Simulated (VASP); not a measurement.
# BiP: pressure against volume, fitted and tested on a withheld row

System: BiP, 1 Bi and 1 P in the cell, space group F-43m. It takes the structure of COD entry 9008831, AlP (space group 216 there), with some of its atoms replaced by other elements, volume scaled by an estimate. From the study “BiP with PBE + D3(BJ): from relaxation to properties”.

Method: PBE with D3(BJ); plane waves and PAW (Bi_d, P); invented cell (VASP 6.6.1). Settings shared by all rows: PAW datasets (Bi_d, P), PAW release PBE 64, 6×6×6 k-mesh, ENCUT 400 eV, ISMEAR -1, SIGMA 0.05 eV. The other levels ran on the cell relaxed with PBE + D3(BJ), and without spin-orbit coupling unless named. Spin-orbit coupling is left out, and with elements this heavy it would split and shift bands near the Fermi level. The k-sampling is coarse for a metal, so the Fermi level, pressures and the shape of the cell carry errors. All values are for a static lattice at zero temperature.

Each row is one run; the cell is scaled evenly and the fractional positions agree within 0.0002.

Computed values, one withheld:

```csv
volume (Å³/atom),pressure (GPa)
31.184,3.290
31.848,2.097
32.511,1.004
33.175,0.012
33.838,-0.887
34.502,?
35.165,-2.435
```

**Question.** Choose a law, fit it, and give the withheld pressure (volume = 34.502 Å³/atom).

**Law.** The bulk modulus is B = −dP/d ln V, and it changes with volume, so the pressure is fitted as a parabola in u = ln(V/33.175). In symbols, P = c0 + c1 u + c2 u², with pressure in GPa.

**Fit.** Least squares on 6 rows gives c0 = 0.012121, c1 = -47.3159 and c2 = 91.2514.

```
volume (Å³/atom)          u  computed      fit  computed − fit
          31.184  -0.061891     3.290   3.2901         -0.0001
          31.848  -0.040822     2.097   2.0957          0.0013
          32.511  -0.020218     1.004   1.0061         -0.0021
          33.175          0     0.012   0.0121         -0.0001
          33.838   0.019788    -0.887  -0.8884          0.0014
          35.165   0.058255    -2.435  -2.4346         -0.0004
```

At V = 33.175, where u = 0, the slope gives B = −dP/d ln V = 47.3 GPa. The fit crosses zero pressure at u = 2.6e-4, V = 33.18 Å³/atom.

**Prediction.** At volume = 34.502 Å³/atom, u = 0.039221, so the law predicts -1.7033 GPa. The computed value is -1.703 GPa, within one unit of its last digit of the prediction. The row lies between fitted rows, so this is an interpolation. The miss is of the size of the rounding of the printed values.

Measured cost of this study's runs, whether or not they are used above (VASP, SCF, PBE+D3(BJ), BiP, 2 atoms, k-mesh 6×6×6, cutoff 400 eV): 7 runs, 17 to 24 s each, on 1 MPI rank of AMD EPYC 7R43 (Zen 3), shared host.

[Lines on the potential files, build, host, timing and source positions are cut from VASP's logs without a mark.]

[Logs are printed without paths, hosts, clocks, repeated set-up lines and the standing remarks that a program may print on its own settings, such as how far it seeks lower states.]

[Hosts, paths, dates, database ids (printed as entryN), source tags and the programs' standing remarks are cut or masked in the printed files.]

[A measured line is paired with the nearest computed mode of its activity, which favours agreement.]

[In band tables of VASP the shares of atoms and orbitals are scaled to a sum of 1 inside the atoms' spheres.]
